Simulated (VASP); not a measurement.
# K3ScV2O8 (P1) in VASP: notebook, part 2 of 2

VASP 6.6.1.

## Step 3: Single point, PBEsol, collinear spin, ferromagnetic start

File INCAR:

```
SYSTEM = K3ScV2O8
PREC     = Accurate       ! precision mode
ENCUT    = 520            ! plane-wave cutoff, eV
EDIFF    = 1E-7           ! SCF threshold, eV
ISMEAR   = -1             ! smearing method
SIGMA    = 0.05           ! smearing width, eV
LREAL    = .False.        ! projectors in reciprocal space
LASPH    = .True.         ! aspherical terms in the spheres
NELM     = 150            ! most SCF steps
ALGO     = Normal         ! electronic algorithm
ISIF     = 2              ! what is computed and relaxed
LWAVE    = .False.        ! write WAVECAR
LCHARG   = .False.        ! write CHGCAR
ISPIN    = 2              ! spin polarisation
MAGMOM   = 0 0 0 0 1.5 1.5 0 0 0 0 0 0 0 0 ! initial moments
LORBIT   = 11             ! projections on sites
LMAXMIX  = 4              ! l up to which the mixer works
GGA      = PS             ! functional
NBANDS   = 73             ! bands
```

File KPOINTS:

```
Automatic mesh
0
Gamma
  2 2 1
  0 0 0
```

File POSCAR:

```
K3ScV2O8
1.0
    5.9506010000      0.0000000000      0.0000000000
   -2.9753000000      5.1533710000      0.0000000000
    0.0000000000      0.0000000000      7.6365980000
K Sc V O
3 1 2 8
Direct
    0.3080294788      0.6180420544      0.6743185906
    0.6449866733      0.3497322432      0.3139094136
   -0.0701059757     -0.0033182164      0.0274205870
    0.0172860281      0.0090620295      0.4990442079
    0.3472180468      0.6876469790      0.2638740444
    0.6841805920      0.3272227053      0.7371345198
    0.3138530528      0.6581905320      0.0496032396
    0.6868056090      0.3260196093      0.9593538903
    0.2164135975      0.8694891169      0.3151403282
    0.8633046914      0.1716740363      0.6605166332
    0.1607197704      0.3644604668      0.3466072196
    0.8454772634      0.6454804050      0.6483384355
    0.6761347350      0.8143407490      0.3371789375
    0.3748555240      0.1643584364      0.6445016485
```

Potentials or basis: VASP PAW PBE potentials, release 64 (K_sv, Sc_sv, V_sv, O).

Started as:

```
cat potpaw_PBE.64/K_sv/POTCAR potpaw_PBE.64/Sc_sv/POTCAR potpaw_PBE.64/V_sv/POTCAR potpaw_PBE.64/O/POTCAR > POTCAR
mpirun -np 1 vasp_std > vasp.out
```

OUTCAR:

```text
SYSTEM = K3ScV2O8
   PREC = Accurate
   ENCUT = 520
   EDIFF = 1E-7
   ISMEAR = -1
   LREAL = .False.
   LASPH = .True.
   NELM = 150
   ISIF = 2
   ISPIN = 2
   LORBIT = 11
   GGA = PS

 ion  position               nearest neighbor table
   1  0.308  0.618  0.674-  10 2.65  11 2.83  12 2.84   7 2.87   5 3.15   6 3.25   4 3.41
   2  0.645  0.350  0.314-  13 2.68   9 2.72   8 2.73   6 3.25   5 3.30   4 3.53
   3  0.930  0.997  0.027-  13 2.72
   4  0.017  0.009  0.499-  10 2.05  13 2.15  14 2.16  11 2.18  12 2.19   9 2.25   1 3.41   2 3.53

   5  0.347  0.688  0.264-   7 1.65   9 1.67  11 1.79  13 1.80   1 3.15   2 3.30
   6  0.684  0.327  0.737-   8 1.70  14 1.74  12 1.77  10 1.82   2 3.25   1 3.25
   7  0.314  0.658  0.050-   5 1.65   1 2.87
   8  0.687  0.326  0.959-   6 1.70   2 2.73
   9  0.216  0.869  0.315-   5 1.67   4 2.25   2 2.72
  10  0.863  0.172  0.661-   6 1.82   4 2.05   1 2.65
  11  0.161  0.364  0.347-   5 1.79   4 2.18   1 2.83
  12  0.845  0.645  0.648-   6 1.77   4 2.19   1 2.84
  13  0.676  0.814  0.337-   5 1.80   4 2.15   2 2.68   3 2.72
  14  0.375  0.164  0.645-   6 1.74   4 2.16

  LATTYP: Found a hexagonal cell.
 ALAT       =     5.9506010000
 C/A-ratio  =     1.2833322214

  Lattice vectors:

 A1 = (   5.9506010000,   0.0000000000,   0.0000000000)
 A2 = (  -2.9753000000,   5.1533710000,   0.0000000000)
 A3 = (   0.0000000000,   0.0000000000,   7.6365980000)

Analysis of symmetry for initial positions (statically):
=====================================================================
 Subroutine PRICEL returns:
 Original cell was already a primitive cell.

 Routine SETGRP: Setting up the symmetry group for a
[... 771 lines left out ...]
  Direction    XX          YY          ZZ          XY          YZ          ZX
  --------------------------------------------------------------------------------------
  -------------------------------------------------------------------------------------
  Total       -6.8299754     -7.8702911     -5.5127490     -0.7352505      1.1727315     -2.4053372
  in kB      -46.7280385    -53.8454747    -37.7160872     -5.0302981      8.0233737    -16.4563831
  external PRESSURE =     -46.0965334 kB  Pullay stress =       0.0000000 kB

 VOLUME and BASIS-vectors are now :
 -----------------------------------------------------------------------------
  energy-cutoff  :      520.00
  volume of cell :      234.18
      direct lattice vectors                 reciprocal lattice vectors
     5.950601000  0.000000000  0.000000000     0.168050252  0.097023854  0.000000000
    -2.975300000  5.153371000  0.000000000     0.000000000  0.194047741  0.000000000
     0.000000000  0.000000000  7.636598000     0.000000000  0.000000000  0.130948362

 POSITION                                       TOTAL-FORCE (eV/Angst)
 -----------------------------------------------------------------------------------
     -0.00590      3.18500      5.14950         0.211541      0.411297      0.441505
      2.79750      1.80230      2.39720         0.304694      0.014351     -0.241729
      2.56800      5.13627      0.20940         0.117300      0.120211     -0.175963
      0.07590      0.04670      3.81100        -0.349739     -0.203446     -0.362234
      0.02020      3.54370      2.01510         1.330961     -2.169828     -0.962653
      3.09770      1.68630      5.62920         1.065341      0.047770      0.359263
     -0.09070      3.39190      0.37880         0.757969      0.195649     -0.285602
      3.11690      1.68010      7.32620        -0.149808      0.011788     -1.721075
     -1.29920      4.48080      2.40660        -1.832114      1.195981      1.393654
      4.62640      0.88470      5.04410        -1.238953      0.372444      0.701948
     -0.12800      1.87820      2.64690         0.296079      0.266571      0.288096
      3.11060      3.32640      4.95110         0.021890     -0.712340      0.419969
      1.60050      4.19660      2.57490        -0.576396      0.266777     -0.098746
      1.74160      0.84700      4.92180         0.041236      0.182776      0.243569
 -----------------------------------------------------------------------------------
    total drift:                                0.000353     -0.000260     -0.000791

  FREE ENERGIE OF THE ION-ELECTRON SYSTEM (eV)
  ---------------------------------------------------
  free  energy   TOTEN  =      -106.1439415141 eV

  energy  without entropy=     -106.1439415141  energy(sigma->0) =     -106.14394151

 total charge

# of ion       s       p       d       tot
------------------------------------------
    1        1.956   5.576   0.032   7.564
    2        1.957   5.576   0.033   7.566
    3        1.950   5.567   0.019   7.536
    4        2.185   6.209   0.926   9.321
    5        2.415   6.463   3.339  12.217
    6        2.378   6.410   3.187  11.975
    7        1.586   3.378   0.000   4.964
    8        1.582   3.356   0.000   4.938
    9        1.573   3.454   0.000   5.027
   10        1.562   3.429   0.000   4.991
   11        1.561   3.423   0.000   4.984
   12        1.564   3.411   0.000   4.975
   13        1.561   3.433   0.000   4.993
   14        1.566   3.428   0.000   4.994
--------------------------------------------------
tot         25.396  63.111   7.536  96.043

 magnetization (x)

# of ion       s       p       d       tot
------------------------------------------
    1        0.000   0.000   0.000   0.000
    2        0.000   0.000   0.000   0.000
    3        0.000  -0.000   0.000   0.000
    4        0.000   0.000   0.000   0.000
    5        0.000  -0.000   0.000   0.000
    6        0.000   0.000   0.000   0.000
    7       -0.000  -0.000   0.000  -0.000
    8        0.000  -0.000   0.000  -0.000
    9       -0.000  -0.000   0.000  -0.000
   10       -0.000  -0.000   0.000  -0.000
   11       -0.000  -0.000   0.000  -0.000
   12       -0.000  -0.000   0.000  -0.000
   13       -0.000  -0.000   0.000  -0.000
   14       -0.000  -0.000   0.000  -0.000
--------------------------------------------------
tot          0.000  -0.000   0.000  -0.000
```

OSZICAR:

```text
N       E                     dE             d eps       ncg     rms          rms(c)
DAV:   1     0.144410756277E+04    0.14441E+04   -0.56255E+04  1184   0.152E+03
DAV:   2     0.563815398445E+02   -0.13877E+04   -0.13306E+04  1240   0.474E+02
DAV:   3    -0.124355164873E+03   -0.18074E+03   -0.17716E+03  1604   0.174E+02
DAV:   4    -0.133951468471E+03   -0.95963E+01   -0.95638E+01  1768   0.468E+01
[... 13 lines left out ...]
DAV:  18    -0.106143938019E+03   -0.13280E-04   -0.32936E-05  1488   0.278E-02    0.218E-02
DAV:  19    -0.106143941032E+03   -0.30137E-05   -0.95662E-06  1392   0.186E-02    0.721E-03
DAV:  20    -0.106143941309E+03   -0.27701E-06   -0.26946E-06  1616   0.921E-03    0.307E-03
DAV:  21    -0.106143941488E+03   -0.17851E-06   -0.62268E-07  1432   0.335E-03    0.185E-03
DAV:  22    -0.106143941514E+03   -0.26092E-07   -0.71121E-08   816   0.161E-03
   1 F= -.10614394E+03 E0= -.10614394E+03  d E =-.126733E-10  mag=    -0.0000
```

Wall time 8.1 min (1 thread of Intel Xeon (Emerald Rapids), shared host); peak memory 0.54 GiB.

Results:

| Property | Result |
| --- | --- |
| Free energy | -106.1439 eV |
| Pressure | -4.6 GPa |
| Largest force | 2.721 eV/Å |
| Band gap on the k mesh | 2.77 eV (least direct gap 2.88 eV) |
| Net moment | 0.00 μB per cell |
| Valence electrons inside the program's atomic spheres | K 7.56, 7.57, 7.54; Sc 9.32; V 12.22, 11.97; O 4.96, 4.94, 5.03, 4.99, 4.98, 4.97 (each value once) |

Forces on the atoms (eV/Å):
```
K    0.212  0.411  0.442
K    0.305  0.014 -0.242
K    0.117  0.120 -0.176
Sc  -0.350 -0.203 -0.362
V    1.331 -2.170 -0.963
V    1.065  0.048  0.359
O    0.758  0.196 -0.286
O   -0.150  0.012 -1.721
O   -1.832  1.196  1.394
O   -1.239  0.372  0.702
O    0.296  0.267  0.288
O    0.022 -0.712  0.420
O   -0.576  0.267 -0.099
O    0.041  0.183  0.244
```

Stress tensor (GPa, compression positive):
```
-4.67 -0.50 -1.65
-0.50 -5.38  0.80
-1.65  0.80 -3.77
```

Caveat: the k points lie up to 0.82 Å⁻¹ apart; the moments typed at the start vanished in this run; the PAW data sets were made with another functional, which shifts forces and pressure a little. A k mesh can miss the band edges.

## Step 4: Single point, PBEsol, collinear spin, ferromagnetic start

File INCAR:

```
ALGO = Normal ; EDIFF = 1E-6
ENCUT = 520 ; GGA = PS
ISIF = 2 ; ISMEAR = -1
ISPIN = 2 ; LASPH = T
LCHARG = F ; LMAXMIX = 4
LORBIT = 11 ; LREAL = F
LWAVE = F ; MAGMOM = 0 0 0 0 1.5 1.5 0 0 0 0 0 0 0 0
NBANDS = 73 ; NELM = 150
PREC = Accurate ; SIGMA = 0.05
```

File KPOINTS:

```
k-points
0
Gamma
  2 2 1
```

File POSCAR:

```
K3ScV2O8
1.0
    5.9506010000      0.0000000000      0.0000000000
   -2.9753000000      5.1533710000      0.0000000000
    0.0000000000      0.0000000000      7.6365980000
K Sc V O
3 1 2 8
Direct
    0.3451801684      0.7541859494      0.7548256436
    0.7053964903      0.2875787519      0.2490114053
    0.0118520547      0.0785893350     -0.0464866685
   -0.0159095225     -0.0201227507      0.5085903435
    0.3467617921      0.6319164679      0.2917922352
    0.6466428817      0.3417180715      0.7194695858
    0.3420960911      0.6396589727      0.0766178867
    0.6365652834      0.2847262501      0.9345653654
    0.1878753460      0.7836423964      0.3931200778
    0.8150662127      0.2075534635      0.6212975987
    0.1636279538      0.3075268596      0.3243329032
    0.7853448329      0.6886948368      0.6850956408
    0.6681473057      0.7745027478      0.3556688463
    0.3144385719      0.1600505766      0.6535239907
```

Potentials or basis: VASP PAW PBE potentials, release 64 (K_sv, Sc_sv, V_sv, O).

Started as:

```
cat potpaw_PBE.64/K_sv/POTCAR potpaw_PBE.64/Sc_sv/POTCAR potpaw_PBE.64/V_sv/POTCAR potpaw_PBE.64/O/POTCAR > POTCAR
mpirun -np 1 vasp_std > vasp.out
```

OUTCAR:

```text
EDIFF = 1E-6
   ENCUT = 520
   GGA = PS
   ISIF = 2
   ISMEAR = -1
   ISPIN = 2
   LASPH = T
   LORBIT = 11
   LREAL = F
   NELM = 150
   PREC = Accurate

 ion  position               nearest neighbor table
   1  0.345  0.754  0.755-   7 2.55  14 2.63  12 2.88   6 3.04   4 3.58   3 3.71   3 3.76   3 3.80

   2  0.705  0.288  0.249-   8 2.43  11 2.73   5 3.32   3 3.50   4 3.62
   3  0.012  0.079  0.954-  14 2.80  12 2.88   4 3.44   2 3.50   1 3.71   1 3.76   1 3.80
   4  0.984  0.980  0.509-  13 2.02  14 2.03  12 2.04  11 2.20  10 2.22   9 2.24   3 3.44   1 3.58
                             2 3.62
   5  0.347  0.632  0.292-   7 1.64  11 1.69  13 1.73   9 1.78   2 3.32
   6  0.647  0.342  0.719-   8 1.67  10 1.73  14 1.79  12 1.82   1 3.04
   7  0.342  0.640  0.077-   5 1.64   1 2.55
   8  0.637  0.285  0.935-   6 1.67   2 2.43
   9  0.188  0.784  0.393-   5 1.78   4 2.24
  10  0.815  0.208  0.621-   6 1.73   4 2.22
  11  0.164  0.308  0.324-   5 1.69   4 2.20   2 2.73
  12  0.785  0.689  0.685-   6 1.82   4 2.04   3 2.88   1 2.88
  13  0.668  0.775  0.356-   5 1.73   4 2.02
  14  0.314  0.160  0.654-   6 1.79   4 2.03   1 2.63   3 2.80

  LATTYP: Found a hexagonal cell.
 ALAT       =     5.9506010000
 C/A-ratio  =     1.2833322214

  Lattice vectors:

 A1 = (   5.9506010000,   0.0000000000,   0.0000000000)
 A2 = (  -2.9753000000,   5.1533710000,   0.0000000000)
 A3 = (   0.0000000000,   0.0000000000,   7.6365980000)

Analysis of symmetry for initial positions (statically):
=====================================================================
 Subroutine PRICEL returns:
[... 772 lines left out ...]

  FORCE on cell =-STRESS in cart. coord.  units (eV):
  Direction    XX          YY          ZZ          XY          YZ          ZX
  --------------------------------------------------------------------------------------
  -------------------------------------------------------------------------------------
  Total       -6.9434727     -5.3060513      2.5237591      1.2665368     -2.0560120      3.0883892
  in kB      -47.5045434    -36.3019418     17.2665797      8.6651526    -14.0664356     21.1295592
  external PRESSURE =     -22.1799685 kB  Pullay stress =       0.0000000 kB

 VOLUME and BASIS-vectors are now :
 -----------------------------------------------------------------------------
  energy-cutoff  :      520.00
  volume of cell :      234.18
      direct lattice vectors                 reciprocal lattice vectors
     5.950601000  0.000000000  0.000000000     0.168050252  0.097023854  0.000000000
    -2.975300000  5.153371000  0.000000000     0.000000000  0.194047741  0.000000000
     0.000000000  0.000000000  7.636598000     0.000000000  0.000000000  0.130948362

 POSITION                                       TOTAL-FORCE (eV/Angst)
 -----------------------------------------------------------------------------------
     -0.18990      3.88660      5.76430         0.100785     -0.560404     -0.312596
      3.34190      1.48200      1.90160        -0.231454      0.141454      0.754921
     -0.16330      0.40500      7.28160         0.050409      0.100056      0.326448
      2.94050      5.04967      3.88390         0.456311      0.074194     -1.265679
      0.18330      3.25650      2.22830        -1.437789      0.557655      0.563950
      2.83120      1.76100      5.49430        -0.828989      0.709449     -0.109668
      0.13250      3.29640      0.58510        -0.273599      0.598636     -1.287364
      2.94080      1.46730      7.13690         0.138451      0.040073     -0.915195
     -1.21360      4.03840      3.00210         0.438090     -0.159536     -0.414122
      4.23260      1.06960      4.74460        -0.352974      0.244511      0.356096
      0.05870      1.58480      2.47680         0.191690     -1.548525      0.809181
      2.62420      3.54910      5.23180         0.452766     -1.617226      0.795100
      1.67150      3.99130      2.71610         0.225648      0.155350     -0.169571
      1.39490      0.82480      4.99070         1.070656      1.264313      0.868500
 -----------------------------------------------------------------------------------
    total drift:                               -0.000530     -0.000446     -0.000860

  FREE ENERGIE OF THE ION-ELECTRON SYSTEM (eV)
  ---------------------------------------------------
  free  energy   TOTEN  =      -105.9361820276 eV

  energy  without entropy=     -105.9361820276  energy(sigma->0) =     -105.93618203

 total charge

# of ion       s       p       d       tot
------------------------------------------
    1        1.958   5.574   0.038   7.570
    2        1.956   5.575   0.033   7.564
    3        1.950   5.566   0.022   7.538
    4        2.199   6.245   0.994   9.437
    5        2.425   6.476   3.350  12.250
    6        2.391   6.417   3.218  12.026
    7        1.582   3.412   0.000   4.994
    8        1.583   3.394   0.000   4.977
    9        1.563   3.401   0.000   4.964
   10        1.569   3.414   0.000   4.982
   11        1.570   3.449   0.000   5.019
   12        1.564   3.428   0.000   4.992
   13        1.570   3.460   0.000   5.030
   14        1.567   3.445   0.000   5.012
--------------------------------------------------
tot         25.446  63.254   7.654  96.354

 magnetization (x)

# of ion       s       p       d       tot
------------------------------------------
    1        0.000  -0.000   0.000   0.000
    2        0.000   0.000   0.000   0.000
    3       -0.000  -0.000   0.000  -0.000
    4        0.000   0.000   0.000   0.000
    5        0.000   0.000   0.000   0.000
    6        0.000   0.000   0.000   0.000
    7       -0.000  -0.000   0.000  -0.000
    8       -0.000  -0.000   0.000  -0.000
    9       -0.000  -0.000   0.000  -0.000
   10       -0.000  -0.000   0.000  -0.000
   11       -0.000  -0.000   0.000  -0.000
   12       -0.000  -0.000   0.000  -0.000
   13       -0.000  -0.000   0.000  -0.000
   14       -0.000  -0.000   0.000  -0.000
--------------------------------------------------
tot         -0.000  -0.000   0.000  -0.000
```

Run time: 7.1 min. Hardware: 1 thread of Intel Xeon (Emerald Rapids), shared host; peak memory 0.53 GiB.

What came out:

```
Free energy                                           : -105.9362 eV
Pressure                                              : -2.2 GPa
Largest force                                         : 1.871 eV/Å
Band gap on the k mesh                                : 2.72 eV (least direct gap 2.74 eV)
Net moment                                            : 0.00 μB per cell
Valence electrons inside the program's atomic spheres : K 7.57, 7.56, 7.54; Sc 9.44; V 12.25, 12.03; O 4.99, 4.98, 4.96, 5.02, 5.03, 5.01 (each value once)
```

Forces in eV/Å, atoms in the order of the input:
```
K    0.101 -0.560 -0.313
K   -0.231  0.141  0.755
K    0.050  0.100  0.326
Sc   0.456  0.074 -1.266
V   -1.438  0.558  0.564
V   -0.829  0.709 -0.110
O   -0.274  0.599 -1.287
O    0.138  0.040 -0.915
O    0.438 -0.160 -0.414
O   -0.353  0.245  0.356
O    0.192 -1.549  0.809
O    0.453 -1.617  0.795
O    0.226  0.155 -0.170
O    1.071  1.264  0.869
```

Stress tensor (GPa, compression positive):
```
-4.75  0.87  2.11
 0.87 -3.63 -1.41
 2.11 -1.41  1.73
```

Caveat: the k points lie up to 0.82 Å⁻¹ apart; the moments typed at the start vanished in this run; the PAW data sets were made with another functional, which shifts forces and pressure a little.

## Step 5: Summary

| cell | gap on the mesh (eV) | pressure (GPa) | moment (μB) | largest force (eV/Å) |
| --- | --- | --- | --- | --- |
| as given, atomic positions A | 3.01 | -4.9 | 0.00 | 3.34 |
| as given, atomic positions B | 2.77 | -4.6 | 0.00 | 2.72 |
| as given, atomic positions C | 2.72 | -2.2 | 0.00 | 1.87 |

Alike in all rows: task single point; level PBEsol; potentials or basis VASP PAW PBE potentials, release 64 (K_sv, Sc_sv, V_sv, O); spin collinear, ferromagnetic start; k mesh 2 × 2 × 1; cutoff (eV) 520; smearing fermi-dirac 0.05 eV.

Caveats: all runs use coarse meshes; the moments typed at the start vanished in this run; the PAW data sets were made with another functional, which shifts forces and pressure a little.

Absolute energies hang on the potentials; compare differences alone.
